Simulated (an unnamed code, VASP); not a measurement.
# Cross-check of EuPPt3 between VASP and the unnamed code, part 2 of 3

Aim: how closely do two programs agree when they are given the same cell, functional and k mesh? The cell is taken from a series of VASP runs on this material, whose earlier steps may have relaxed, scaled or displaced it; both programs get it as it stands.

VASP 6.6.1 and the unnamed code.

So far. Step 2 (unnamed code: single point, PBEsol, DFT+U): The run ends at a pressure of 9.62 GPa, with forces up to 0.18 eV/Å.

### Step 3. VASP: single point, PBEsol, DFT+U

Level of this step: PBEsol, DFT+U (Eu f 8 eV, Pt d 4.5 eV), spin-polarised from an antiferromagnetic start; plane waves and PAW (Pt, Eu, P) (VASP).

The same cell, functional, mesh and smearing now go to VASP, with its own data sets and cutoff.

Lines of VASP's logs that name or quote its potential files are left out.

Contents of INCAR:

```
SYSTEM = EuPPt3
PREC = Accurate
ENCUT = 450
EDIFF = 1E-06
NELM = 150
ISMEAR = -1
SIGMA = 0.05
LREAL = .FALSE.
ALGO = Normal
GGA = PS
NBANDS = 69
ISPIN = 2
MAGMOM = 0 0 0 0 0 0 7 -7 0 0
LDAU = .TRUE.
LDAUTYPE = 2
LDAUL = 2 3 -1
LDAUU = 4.5 8 0
LDAUJ = 0 0 0
LDAUPRINT = 1
LASPH = .TRUE.
LMAXMIX = 6
AMIX = 0.2
BMIX = 1E-04
AMIX_MAG = 0.8
BMIX_MAG = 1E-04
LORBIT = 11
LWAVE = .FALSE.
LCHARG = .TRUE.
ISIF = 2
LELF = .TRUE.
LVHAR = .TRUE.
```

Contents of POSCAR:

```
EuPPt3
1.0
    5.7060990265      0.0000000000      0.0000000000
    0.0000000000      5.7060990265      0.0000000000
    0.0000000000      0.0000000000      5.2972832776
Pt Eu P
6 2 2
Direct
    0.7500000000      0.2500000000      0.5000000000
    0.7500000000      0.7500000000      0.5000000000
    0.2500000000      0.7500000000      0.5000000000
    0.2500000000      0.2500000000      0.5000000000
    0.5000000000      0.0000000000      0.8605007662
    0.0000000000      0.5000000000      0.1394992338
    0.5000000000      0.5000000000      0.0000000000
    0.0000000000      0.0000000000      0.0000000000
    0.5000000000      0.0000000000      0.2767311861
    0.0000000000      0.5000000000      0.7232688139
```

Contents of KPOINTS:

```
Automatic mesh
0
Gamma
4 4 4
0 0 0
```

PAW data sets: Pt, Eu and P (PBE family, release 64).

Launch:

```
$ mpirun -np 4 vasp_std
```

Numbers of over 12 decimals in the logs are rounded to 6 here.

Output:

```text
[banner, memory and clock lines left out]
running    4 mpi-ranks, on    1 nodes
 distrk:  each k-point on    4 cores,    1 groups
 distr:  one band on    1 cores,    4 groups

 POSCAR found type information on POSCAR PtEuP
 POSCAR found :  3 types and      10 ions
|                                                                             |
|               ----> ADVICE to this user running VASP <----                  |
|                                                                             |
|     You enforced a specific xc type in the INCAR file but a different       |
|     [... a line on the potential file left out ...]
|     I HOPE YOU KNOW WHAT YOU ARE DOING!                                     |
|                                                                             |

 LDA part: xc-table for (Slater+PW92), standard interpolation
|                                                                             |
|           W    W    AA    RRRRR   N    N  II  N    N   GGGG   !!!           |
|           W    W   A  A   R    R  NN   N  II  NN   N  G    G  !!!           |
|           W    W  A    A  R    R  N N  N  II  N N  N  G       !!!           |
|           W WW W  AAAAAA  RRRRR   N  N N  II  N  N N  G  GGG   !            |
|           WW  WW  A    A  R   R   N   NN  II  N   NN  G    G                |
|           W    W  A    A  R    R  N    N  II  N    N   GGGG   !!!           |
|                                                                             |
|     The number of bands has been changed from the values supplied in        |
|     The orbitals not found in the WAVECAR file will be initialized with     |
|     random numbers, which is usually adequate. For correlated               |
|     calculations, however, you should redo the groundstate calculation.     |
|     I found NBANDS = 69. Now, NBANDS = 72.                                  |
|                                                                             |

 POSCAR, INCAR and KPOINTS ok, starting setup
 FFT: planning ... GRIDC
 FFT: planning ... GRID_SOFT
 FFT: planning ... GRID
 WAVECAR not read
 entering main loop
       N       E                     dE             d eps       ncg     rms          rms(c)
DAV:   1     0.870023311635E+03    0.87002E+03   -0.37840E+04  8616   0.500E+03
DAV:   2     0.106319152787E+03   -0.76370E+03   -0.68720E+03  9592   0.792E+02
DAV:   3    -0.366670881615E+02   -0.14299E+03   -0.13405E+03  8280   0.219E+02
DAV:   4    -0.512911563297E+02   -0.14624E+02   -0.14433E+02  9240   0.610E+01
DAV:   5    -0.541139775184E+02   -0.28228E+01   -0.28146E+01 10064   0.234E+01    0.727E+01
DAV:   6    -0.655702925151E+02   -0.11456E+02   -0.12352E+01  9408   0.340E+01    0.428E+01
DAV:   7    -0.658859917271E+02   -0.31570E+00   -0.38822E+00 10312   0.399E+01    0.258E+01
DAV:   8    -0.659341436429E+02   -0.48152E-01   -0.97237E-01 10304   0.140E+01    0.164E+01
DAV:   9    -0.659666486006E+02   -0.32505E-01   -0.32336E-01 10144   0.653E+00    0.847E+00
DAV:  10    -0.659838429060E+02   -0.17194E-01   -0.83691E-02  9592   0.138E+00    0.431E+00
DAV:  11    -0.659899592592E+02   -0.61164E-02   -0.22487E-02 10104   0.248E+00    0.180E+00
DAV:  12    -0.659905758074E+02   -0.61655E-03   -0.93206E-03  9632   0.173E+00    0.169E+00
DAV:  13    -0.659920704849E+02   -0.14947E-02   -0.85988E-03  8904   0.348E-01    0.847E-01
DAV:  14    -0.659923378085E+02   -0.26732E-03   -0.20511E-03 10176   0.660E-01    0.212E-01
DAV:  15    -0.659923952664E+02   -0.57458E-04   -0.10982E-03  9576   0.152E-01    0.205E-01
DAV:  16    -0.659924264706E+02   -0.31204E-04   -0.29245E-04  9208   0.749E-02    0.221E-01
DAV:  17    -0.659924288941E+02   -0.24235E-05   -0.53843E-05  9432   0.778E-02    0.119E-01
DAV:  18    -0.659924272868E+02    0.16073E-05   -0.31167E-05  9704   0.288E-02    0.952E-02
DAV:  19    -0.659924266161E+02    0.67068E-06   -0.39000E-06  5192   0.311E-02
   1 F= -.65992427E+02 E0= -.65984504E+02  d E =-.158447E-01  mag=    -0.0000
```

From OUTCAR (step 3):

```text
ion  position               nearest neighbor table
   1  0.750  0.250  0.500-   9 2.34  10 2.34   5 2.78   6 2.78   2 2.85   4 2.85   2 2.85   4 2.85
                             7 3.33   8 3.33   7 3.33   8 3.33
   2  0.750  0.750  0.500-   9 2.34  10 2.34   5 2.78   6 2.78   1 2.85   3 2.85   1 2.85   3 2.85
                             7 3.33   8 3.33   7 3.33   8 3.33
   3  0.250  0.750  0.500-   9 2.34  10 2.34   5 2.78   6 2.78   2 2.85   4 2.85   4 2.85   2 2.85
                             7 3.33   8 3.33   7 3.33   8 3.33
   4  0.250  0.250  0.500-   9 2.34  10 2.34   5 2.78   6 2.78   1 2.85   3 2.85   3 2.85   1 2.85
                             7 3.33   8 3.33   7 3.33   8 3.33
   5  0.500  0.000  0.861-   9 2.20   2 2.78   3 2.78   4 2.78   1 2.78   8 2.95   7 2.95   7 2.95
                             8 2.95   9 3.09
   6  0.000  0.500  0.139-  10 2.20   2 2.78   3 2.78   4 2.78   1 2.78   8 2.95   7 2.95   8 2.95
                             7 2.95  10 3.09
   7  0.500  0.500  0.000-   5 2.95   6 2.95   5 2.95   6 2.95   9 3.21   9 3.21  10 3.21  10 3.21
                             1 3.33   2 3.33   3 3.33   4 3.33   1 3.33   2 3.33   3 3.33   4 3.33
   8  0.000  0.000  0.000-   5 2.95   6 2.95   6 2.95   5 2.95   9 3.21  10 3.21  10 3.21   9 3.21
                             1 3.33   2 3.33   3 3.33   4 3.33   1 3.33   2 3.33   3 3.33   4 3.33
   9  0.500  0.000  0.277-   5 2.20   2 2.34   3 2.34   4 2.34   1 2.34   5 3.09   7 3.21   8 3.21
                             7 3.21   8 3.21
  10  0.000  0.500  0.723-   6 2.20   2 2.34   3 2.34   4 2.34   1 2.34   6 3.09   8 3.21   7 3.21
                             8 3.21   7 3.21

  LATTYP: Found a simple tetragonal cell.
 ALAT       =     5.7060990265
 C/A-ratio  =     0.9283545997

 Subroutine GETGRP returns: Found 16 space group operations
 (whereof  8 operations were pure point group operations)

The static configuration has the point symmetry D_2d.
 The point group associated with its full space group is D_4h.

 Found     18 irreducible k-points:

   k-points           NKPTS =     18   k-points in BZ     NKDIM =     18   number of bands    NBANDS=     72

   dimension x,y,z NGX =    40 NGY =   40 NGZ =   40
   dimension x,y,z NGXF=    80 NGYF=   80 NGZF=   80

   ENCUT  =  450.0 eV  33.07 Ry    5.75 a.u.   9.87  9.87  9.16*2*pi/ulx,y,z

   NELECT =     104.0000    total number of electrons

 k-points in reciprocal lattice and weights: Automatic mesh
   0.00000000  0.00000000  0.00000000       0.016
   0.25000000  0.00000000  0.00000000       0.062
   0.50000000  0.00000000  0.00000000       0.031
   0.25000000  0.25000000  0.00000000       0.062
   0.50000000  0.25000000  0.00000000       0.062
   0.50000000  0.50000000  0.00000000       0.016
   0.00000000  0.00000000  0.25000000       0.031
   0.25000000  0.00000000  0.25000000       0.125
   0.50000000  0.00000000  0.25000000       0.062
[...]
0.50000000  0.25000000  0.50000000       0.062
   0.50000000  0.50000000  0.50000000       0.016

atom =   1  type =  1  l = 2

 onsite density matrix

spin component  1

  0.8955 -0.0194 -0.0100 -0.0194  0.0000
 -0.0194  0.8678 -0.0048 -0.0399  0.0043
 -0.0100 -0.0048  0.8729 -0.0048  0.0000
 -0.0194 -0.0399 -0.0048  0.8678 -0.0043
  0.0000  0.0043  0.0000 -0.0043  0.8226

spin component  2

 occupancies and eigenvectors

  o =  0.8165  v = -0.3421 -0.6531 -0.1726 -0.6531 -0.0000  0.0000  0.0000  0.0000  0.0000  0.0000      0.0000  0.0000  0.0000  0.0000  0.0000  0.0000  0.0000  0.0000  0.0000  0.0000
  o =  0.8165  v =  0.0000  0.0000  0.0000  0.0000  0.0000 -0.3421 -0.6531 -0.1726 -0.6531 -0.0000      0.0000  0.0000  0.0000  0.0000  0.0000  0.0000  0.0000  0.0000  0.0000  0.0000
  o =  0.8222  v = -0.0000 -0.0503 -0.0000  0.0503  0.9975  0.0000  0.0000  0.0000  0.0000  0.0000      0.0000  0.0000  0.0000  0.0000  0.0000  0.0000  0.0000  0.0000  0.0000  0.0000
  o =  0.8222  v =  0.0000  0.0000  0.0000  0.0000  0.0000 -0.0000 -0.0503 -0.0000  0.0503  0.9975      0.0000  0.0000  0.0000  0.0000  0.0000  0.0000  0.0000  0.0000  0.0000  0.0000
  o =  0.8730  v =  0.0000  0.0000  0.0000  0.0000  0.0000 -0.1439  0.1648 -0.9618  0.1648 -0.0000      0.0000  0.0000  0.0000  0.0000  0.0000  0.0000  0.0000  0.0000  0.0000  0.0000
  o =  0.8730  v = -0.1439  0.1648 -0.9618  0.1648 -0.0000  0.0000  0.0000  0.0000  0.0000  0.0000      0.0000  0.0000  0.0000  0.0000  0.0000  0.0000  0.0000  0.0000  0.0000  0.0000
[...]
o =  0.9767  v =  0.0000  0.0000  0.0000  0.0000  0.0000  0.0000  0.0000  0.0000  0.0000  0.0000 -0.0000 -0.6661 -0.0000 -0.7459      0.0000  0.0000  0.0000  0.0000  0.0000  0.0000  0.0000  0.0000  0.0000  0.0000  0.0000  0.0000  0.0000  0.0000
  o =  0.9767  v =  0.0000  0.0000  0.0000  0.0000  0.0000  0.0000  0.0000 -0.7459  0.0000  0.6661 -0.0000  0.0000 -0.0000  0.0000      0.0000  0.0000  0.0000  0.0000  0.0000  0.0000  0.0000  0.0000  0.0000  0.0000  0.0000  0.0000  0.0000  0.0000
  o =  0.9771  v =  0.0000  0.0000  0.0000  0.0000  0.0000  0.0000  0.0000  0.0000 -0.0000 -0.0000 -1.0000  0.0000 -0.0000  0.0000      0.0000  0.0000  0.0000  0.0000  0.0000  0.0000  0.0000  0.0000  0.0000  0.0000  0.0000  0.0000  0.0000  0.0000

 average (electrostatic) potential at core
       1 -64.9887       2 -64.9887       3 -64.9887       4 -64.9887       5 -64.6565
       6 -64.6565       7 -31.8142       8 -31.8142       9 -81.3616      10 -81.3616

 E-fermi :   8.0001

 spin component 1
 k-point     1 :       0.0000    0.0000    0.0000
  band No.  band energies     occupation
    ...
     49       6.9024      1.00000
     50       6.9466      1.00000
     51       6.9466      1.00000
     52       7.3752      1.00000
     53       7.6429      0.99921
     54       8.5567      0.00001
     55       8.5567      0.00001
     56      10.3469      0.00000
     57      10.3469      0.00000
     58      10.5509      0.00000
    ...

 k-point     2 :       0.2500    0.0000    0.0000
  band No.  band energies     occupation
    ...
     49       6.9023      1.00000
     50       6.9663      1.00000
     51       7.0888      1.00000
     52       7.5635      0.99984
     53       7.5724      0.99981
     54       8.5184      0.00003
     55       9.6549      0.00000
     56       9.9104      0.00000
     57       9.9451      0.00000
     58      10.8996      0.00000
    ...

 k-point     3 :       0.5000    0.0000    0.0000
  band No.  band energies     occupation
    ...
     47       6.8557      1.00000
     48       6.8632      1.00000
     49       6.8766      1.00000
     50       7.0147      1.00000
     51       7.2808      1.00000
     52       8.2716      0.00436
     53       8.2876      0.00317
     54       8.5258      0.00003
     55       8.5864      0.00001
     56      10.0472      0.00000
    ...

 k-point     4 :       0.2500    0.2500    0.0000
  band No.  band energies     occupation
    ...
     49       6.9782      1.00000
     50       7.0199      1.00000
     51       7.1978      1.00000
     52       7.2792      1.00000
     53       7.5632      0.99984
     54       8.6876      0.00000
     55       8.6913      0.00000
     56      10.6273      0.00000
     57      10.6431      0.00000
     58      11.1158      0.00000
    ...

 k-point     5 :       0.5000    0.2500    0.0000
  band No.  band energies     occupation
    ...
     49       6.9308      1.00000
     50       7.2404      1.00000
     51       7.3848      1.00000
     52       7.7074      0.99714
     53       7.7094      0.99702
     54       8.4485      0.00013
     55       8.4901      0.00006
     56      10.6714      0.00000
     57      10.9720      0.00000
     58      11.1307      0.00000
    ...

 k-point     6 :       0.5000    0.5000    0.0000
  band No.  band energies     occupation
    ...
     49       6.8831      1.00000
     50       7.4520      0.99998
     51       7.4520      0.99998
     52       7.8197      0.97361
     53       7.8516      0.95115
     54       8.3038      0.00230
     55       8.3038      0.00230
     56      10.8904      0.00000
     57      11.0025      0.00000
     58      11.0469      0.00000
    ...

  Total        0.0069681      0.0069681      0.0615198      0.0000000      0.0000000      0.0000000
  in kB        0.0647284      0.0647284      0.5714701      0.0000000      0.0000000      0.0000000
  external PRESSURE =       0.2336423 kB  Pullay stress =       0.0000000 kB

  energy-cutoff  :      450.00
  volume of cell :      172.48
      direct lattice vectors                 reciprocal lattice vectors
     5.706099026  0.000000000  0.000000000     0.175251077  0.000000000  0.000000000
     0.000000000  5.706099026  0.000000000     0.000000000  0.175251077  0.000000000
     0.000000000  0.000000000  5.297283278     0.000000000  0.000000000  0.188776010

 POSITION                                       TOTAL-FORCE (eV/Angst)
 -----------------------------------------------------------------------------------
      4.27957      1.42652      2.64864        -0.000000     -0.000000      0.000000
      4.27957      4.27957      2.64864         0.000000      0.000000      0.000000
      1.42652      4.27957      2.64864         0.000000      0.000000      0.000000
      1.42652      1.42652      2.64864        -0.000000     -0.000000      0.000000
      2.85305      0.00000      4.55832        -0.000000     -0.000000      0.005988
      0.00000      2.85305      0.73897        -0.000000     -0.000000     -0.005988
      2.85305      2.85305      0.00000        -0.000000     -0.000000      0.000000
      0.00000      0.00000      0.00000        -0.000000      0.000000      0.000000
      2.85305      0.00000      1.46592        -0.000000     -0.000000     -0.001221
      0.00000      2.85305      3.83136        -0.000000     -0.000000      0.001221
 -----------------------------------------------------------------------------------
    total drift:                                0.000000     -0.000000     -0.000000

  FREE ENERGIE OF THE ION-ELECTRON SYSTEM (eV)
  ---------------------------------------------------
  free  energy   TOTEN  =       -65.9924266161 eV

  energy  without entropy=      -65.9765818758  energy(sigma->0) =      -65.98450425

 total charge
# of ion       s       p       d       f       tot
--------------------------------------------------
    1        0.638   0.548   8.586   0.000   9.772
    2        0.638   0.548   8.586   0.000   9.772
    3        0.638   0.548   8.586   0.000   9.772
    4        0.638   0.548   8.586   0.000   9.772
    5        0.743   0.462   8.731   0.000   9.936
    6        0.743   0.462   8.731   0.000   9.936
    7        2.038   5.754   0.312   6.832  14.936
    8        2.038   5.754   0.312   6.832  14.936
    9        0.995   1.439   0.000   0.000   2.434
   10        0.995   1.439   0.000   0.000   2.434
--------------------------------------------------
tot         10.102  17.506  52.428  13.663  93.700

 magnetization (x)
# of ion       s       p       d       f       tot
--------------------------------------------------
    1        0.000   0.000   0.000   0.000   0.000
    2        0.000   0.000   0.000   0.000   0.000
    3        0.000   0.000   0.000   0.000   0.000
    4        0.000   0.000   0.000   0.000   0.000
    5        0.000   0.000   0.000   0.000   0.000
    6        0.000   0.000   0.000   0.000   0.000
    7       -0.010  -0.100   0.046   6.803   6.738
    8        0.010   0.100  -0.046  -6.803  -6.738
    9        0.000   0.000   0.000   0.000   0.000
   10        0.000   0.000   0.000   0.000   0.000
--------------------------------------------------
tot          0.000   0.000  -0.000   0.000   0.000

[... 1 further part left out ...]
```

The magnetic state follows from one typed start and may not be the lowest. With spin, VASP writes an ELF for each channel. A U on the itinerant d states of such a compound is hard to justify; it moves the bands at the Fermi level and favours large moments.

### Step 4. Differences

Known differences besides the potentials themselves: U acts on the PAW sphere in VASP and on atomic orbitals in the unnamed code, so only states and trends compare; the data sets hold 152 valence electrons in the unnamed code (default PAW (the set named soft_2) files) and 104 in VASP; the cutoff is 420 eV in the unnamed code and 450 eV in VASP; the unnamed code makes its cores anew for this functional, VASP keeps those of its PBE data sets; site moments are counted in spheres of each program's own size. Total energies have different zeros and are not compared.

The two programs side by side:

| quantity | unnamed code | VASP | difference |
| --- | --- | --- | --- |
| pressure (GPa) | 9.62 | 0.02 | +9.60 |
| pressure without the unnamed code's Pulay correction (GPa) | 9.54 | 0.02 | +9.51 |
| moment on Eu7 (μB) | 6.85 | 6.74 | +0.11 |
| moment on Eu8 (μB) | -6.85 | -6.74 | -0.11 |

At this near-relaxed geometry the largest component of a force difference is 186 meV/Å. The unnamed code's pressure holds a Pulay correction of 0.09 GPa; VASP's holds none.

(Part 2 of 3 ends here.)

[Lines on the potential files, build, host, timing and source positions are cut from VASP's logs without a mark.]

[Logs are printed without paths, hosts, clocks, repeated set-up lines and the standing remarks that a program may print on its own settings, such as how far it seeks lower states.]

[Hosts, paths, dates, database ids (printed as entryN), source tags and the programs' standing remarks are cut or masked in the printed files.]
